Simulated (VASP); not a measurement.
# CaMg (Pm) in VASP: a series of runs

One crystal, CaMg, is run at these levels: PBEsol; tasks: single point.

Everything below comes from runs of VASP 6.6.1. Logs are shortened: lines on timing, memory, paths and dates and some standing lists are left out, and cuts for length are marked.

## 1. The cell of the first run

It takes space group Pm (No. 6, monoclinic). The conventional cell has a = 3.924 Å, b = 3.924 Å, c = 3.924 Å, α = 90.00°, β = 90.00°, γ = 90.00°. Around Ca (site symmetry m) lie 8 Mg at 3.18 to 3.63 Å. Mg (site symmetry m) is surrounded by 8 Ca at 3.18 to 3.63 Å.

The cell comes from a database or a generator and needn't be the stable form of this composition.

## 2. Single point, PBEsol (mode 5 frozen in at -0.140 Å and mode 6 at -0.105 Å (largest displacements))

INCAR

```
SYSTEM = CaMg
  ALGO = Normal
  EDIFF = 1E-6
  ENCUT = 520
  GGA = PS
  ISIF = 2
  ISMEAR = 0
  LASPH = .TRUE.
  LCHARG = .FALSE.
  LREAL = .FALSE.
  LWAVE = .FALSE.
  NBANDS = 13
  NELM = 100
  PREC = Accurate
  SIGMA = 0.15
```

KPOINTS

```
k-points
0
G
  12 12 12
  0 0 0
```

POSCAR

```
CaMg
1.0
    3.9237699168      0.0000000000      0.0000000000
    0.0000000000      3.9237699168      0.0000000000
    0.0000000000      0.0000000000      3.9237699168
Ca Mg
1 1
Direct
    0.0000000000      0.0216378491      0.0162283868
    0.5000000000      0.4643200282      0.4732400211
```

Potentials or basis: VASP PAW PBE potentials, release 64 (Ca_sv, Mg).

Launch:

```bash
cat potpaw_PBE.64/Ca_sv/POTCAR potpaw_PBE.64/Mg/POTCAR > POTCAR
mpirun -np 1 vasp_std > vasp.out
```

OUTCAR:

```text
SYSTEM = CaMg
   EDIFF = 1E-6
   ENCUT = 520
   GGA = PS
   ISIF = 2
   ISMEAR = 0
   LASPH = .TRUE.
   LREAL = .FALSE.
   NELM = 100
   PREC = Accurate

 ion  position               nearest neighbor table
   1  0.000  0.022  0.016-   2 3.18   2 3.18   2 3.38   2 3.38
   2  0.500  0.464  0.473-   1 3.18   1 3.18   1 3.38   1 3.38

  LATTYP: Found a simple cubic cell.
 ALAT       =     3.9237699168

  Lattice vectors:

 A1 = (   3.9237699168,   0.0000000000,   0.0000000000)
 A2 = (   0.0000000000,   3.9237699168,   0.0000000000)
 A3 = (   0.0000000000,   0.0000000000,   3.9237699168)

Analysis of symmetry for initial positions (statically):
=====================================================================
 Subroutine PRICEL returns:
 Original cell was already a primitive cell.

 Routine SETGRP: Setting up the symmetry group for a
 simple cubic supercell.

 Subroutine GETGRP returns: Found  2 space group operations
 (whereof  2 operations were pure point group operations)
 out of a pool of 48 trial point group operations.

The static configuration has the point symmetry C_1h.

Analysis of symmetry for dynamics (positions and initial velocities):
=====================================================================
 Subroutine PRICEL returns:
 Original cell was already a primitive cell.

 Routine SETGRP: Setting up the symmetry group for a
 simple cubic supercell.

 Subroutine GETGRP returns: Found  2 space group operations
 (whereof  2 operations were pure point group operations)
 out of a pool of 48 trial point group operations.

The dynamic configuration has the point symmetry C_1h.

 Subroutine INISYM returns: Found  2 space group operations
 (whereof  2 operations are pure point group operations),
 and found     1 'primitive' translations

----------------------------------------------------------------------------------------

                                     Primitive cell

  volume of cell :      60.4102

  direct lattice vectors                    reciprocal lattice vectors
     3.923769917  0.000000000  0.000000000     0.254856941  0.000000000  0.000000000
     0.000000000  3.923769917  0.000000000     0.000000000  0.254856941  0.000000000
     0.000000000  0.000000000  3.923769917     0.000000000  0.000000000  0.254856941

  length of vectors
     3.923769917  3.923769917  3.923769917     0.254856941  0.254856941  0.254856941

  position of ions in fractional coordinates (direct lattice)
     0.000000000  0.021637849  0.016228387
[... 83 lines left out ...]
   NFREE  =      0    steps in history (QN), initial steepest desc. (CG)
   ISIF   =      2    stress and relaxation
   ISYM   =      2    0-nonsym 1-usesym 2-fastsym
   POTIM  = 0.5000    time-step for ionic-motion
   TEBEG  =    0.0;   TEEND  =   0.0 temperature during run
   PSTRESS=    0.0 pullay stress
   NELECT =      12.0000    total number of electrons
   NUPDOWN=      -1.0000    fix difference up-down
   EMIN   =  10.00;   EMAX   =-10.00  energy-range for DOS
   EFERMI =   0.00;   METHOD = LEGACY
   ISMEAR =     0;   SIGMA  =   0.15  broadening in eV -4-tet -1-fermi 0-gaus
   EFERMI_NEDOS =   21; number of points for ismear=-14 and -15
   IALGO  =     38    algorithm
   IMIX   =      4    mixing-type and parameters
     AMIX     =   0.40;   BMIX     =  1.00
     AMIX_MAG =   1.60;   BMIX_MAG =  1.00
  volume/ion in A,a.u.               =      30.21       203.83
  Fermi-wavevector in a.u.,A,eV,Ry     =   0.955209  1.805083 12.414284  0.912424
  Thomas-Fermi vector in A             =   2.084026
   LORBIT       =      0    0 simple, 1 ext, 2 COOP (PROOUT), +10 PAW based schemes
   GGA     = PS    functional components
   LHFCALC =     F    Hartree Fock is set to
   AEXX    =    0.0000 exact exchange contribution
   IVDW    =     0    specifies the selected vdW correction
   LEPSILON=     F    determine dielectric tensor
   LRPA    =     F    only Hartree local field effects (RPA)
 non-spin polarized calculation
 Gauss-broadening in eV      SIGMA  =   0.15
  energy-cutoff  :      520.00
  volume of cell :       60.41
 maximum number of plane-waves:      1647
 NGX is ok and might be reduce to    30
   NGX = 15   NGY = 15   NGZ = 15

 number of electron      12.0000001 magnetization

 Free energy of the ion-electron system (eV)
  ---------------------------------------------------
  ext. energy  EPLUGINS =         0.00000000
  ---------------------------------------------------
  free energy    TOTEN  =        -3.94628108 eV

  energy without entropy =       -3.92760830  energy(sigma->0) =       -3.93694469

 E-fermi :   2.2331     XC(G=0):  -8.3316

 val. band max:        2.2329963265   @ k =   0.2500   0.1667   0.0000
 cond. band min:       2.2334272959   @ k =   0.1667   0.0000   0.2500
 fundamental gap:      0.0004309694
 Fermi energy:         2.2330550899

 k-point     1 :       0.0000    0.0000    0.0000
  band No.  band energies     occupation
      1     -38.9917      2.00000
      2     -20.0585      2.00000
      3     -20.0537      2.00000
      4     -20.0494      2.00000
      5      -2.9650      2.00000
      6       3.2098      0.00000
      7       3.2102      0.00000
      8       5.9903      0.00000
      9       6.0423      0.00000
     10       6.1643      0.00000
     11       6.4484      0.00000
     12       6.5290      0.00000
     13       6.5767      0.00000
[... 354 lines left out ...]
  band No.  band energies     occupation
      1     -38.9902      2.00000
      2     -20.0737      2.00000
      3     -20.0601      2.00000
      4     -20.0491      2.00000
      5      -2.5964      2.00000
      6       2.7479      0.00000
      7       3.2885      0.00000
      8       5.0801      0.00000
      9       5.3566      0.00000
     10       6.0257      0.00000
     11       6.2664      0.00000
     12       7.1945      0.00000
     13       7.6448      0.00000

 [... further k-points ...]
[... 5 lines left out ...]
  --------------------------------------------------------------------------------------
  -------------------------------------------------------------------------------------
  Total        0.3175561      0.1208230      0.2029099      0.0000000      0.2107926      0.0000000
  in kB        8.4221020      3.2044217      5.3814976      0.0000000      5.5905612      0.0000000
  external PRESSURE =       5.6693404 kB  Pullay stress =       0.0000000 kB

 VOLUME and BASIS-vectors are now :
 -----------------------------------------------------------------------------
  energy-cutoff  :      520.00
  volume of cell :       60.41
      direct lattice vectors                 reciprocal lattice vectors
     3.923769917  0.000000000  0.000000000     0.254856941  0.000000000  0.000000000
     0.000000000  3.923769917  0.000000000     0.000000000  0.254856941  0.000000000
     0.000000000  0.000000000  3.923769917     0.000000000  0.000000000  0.254856941

 POSITION                                       TOTAL-FORCE (eV/Angst)
 -----------------------------------------------------------------------------------
      0.00000      0.08490      0.06368         0.000000     -0.545267     -0.422050
      1.96188      1.82188      1.85688         0.000000      0.545267      0.422050
 -----------------------------------------------------------------------------------
    total drift:                                0.000000     -0.000187     -0.000097

  FREE ENERGIE OF THE ION-ELECTRON SYSTEM (eV)
  ---------------------------------------------------
  free  energy   TOTEN  =        -3.9462810803 eV

  energy  without entropy=       -3.9276082993  energy(sigma->0) =       -3.93694469
```

Run time: 2.8 min. Hardware: 1 thread of Intel Xeon Platinum 8488C (Sapphire Rapids), shared host; peak memory 0.55 GiB.

What came out:

| Quantity | Value |
| --- | --- |
| Free energy | -3.9463 eV |
| Pressure | 0.6 GPa |
| Largest force | 0.690 eV/Å |
| Band gap on the k mesh | none (metal or under the smearing width) |

Forces in eV/Å, atoms in the order of the input:
```
Ca   0.000 -0.545 -0.422
Mg   0.000  0.545  0.422
```

Caveat: the PAW data sets were made with another functional, which shifts forces and pressure a little.

## 3. Single point, PBEsol (mode 5 frozen in at -0.035 Å and mode 6 at +0.000 Å (largest displacements))

INCAR

```
  PREC = Accurate
  ENCUT = 520
  EDIFF = 1E-6
  ISMEAR = 0
  SIGMA = 0.15
  LREAL = False
  LASPH = True
  NELM = 100
  ALGO = Normal
  ISIF = 2
  LWAVE = False
  LCHARG = False
  GGA = PS
  NBANDS = 13
```

KPOINTS

```
regular mesh
0
Gamma
  12 12 12
```

POSCAR

```
CaMg
1.0
    3.9237699168      0.0000000000      0.0000000000
    0.0000000000      3.9237699168      0.0000000000
    0.0000000000      0.0000000000      3.9237699168
Ca Mg
1 1
Direct
    0.0000000000      0.0054094623      0.0000000000
    0.5000000000      0.4910800070      0.5000000000
```

Potentials or basis: VASP PAW PBE potentials, release 64 (Ca_sv, Mg).

Launch:

```bash
cat potpaw_PBE.64/Ca_sv/POTCAR potpaw_PBE.64/Mg/POTCAR > POTCAR
mpirun -np 1 vasp_std > vasp.out
```

Run time: 70 s. Hardware: 1 thread of Intel Xeon Platinum 8488C (Sapphire Rapids), shared host; peak memory 0.3 GiB.

It converged, with:

* Free energy: -4.0378 eV
* Pressure: 0.1 GPa
* Largest force: 0.133 eV/Å
* Band gap on the k mesh: none (metal or under the smearing width)

Forces in eV/Å, atoms in the order of the input:
```
Ca   0.000 -0.133  0.000
Mg   0.000  0.133  0.000
```

Levels at points of the mesh, in eV from the Fermi level:
```
           k point  band 4  band 5  band 6  band 7  band 8  band 9
(0.00, 0.00, 0.00)  -22.29   -5.21    1.01    1.01    3.91    3.91
(0.50, 0.00, 0.00)  -22.28   -2.93   -2.46    1.79    2.34    2.35
(0.00, 0.50, 0.00)  -22.28   -2.94   -2.46    1.79    2.35    2.35
(0.50, 0.50, 0.00)  -22.28   -1.87   -0.30   -0.29    0.33    2.91
(0.50, 0.00, 0.50)  -22.28   -1.87   -0.29   -0.29    0.33    2.92
(0.50, 0.50, 0.50)  -22.35   -0.32   -0.32   -0.32    1.55    2.78
```

Caveat: the PAW data sets were made with another functional, which shifts forces and pressure a little.
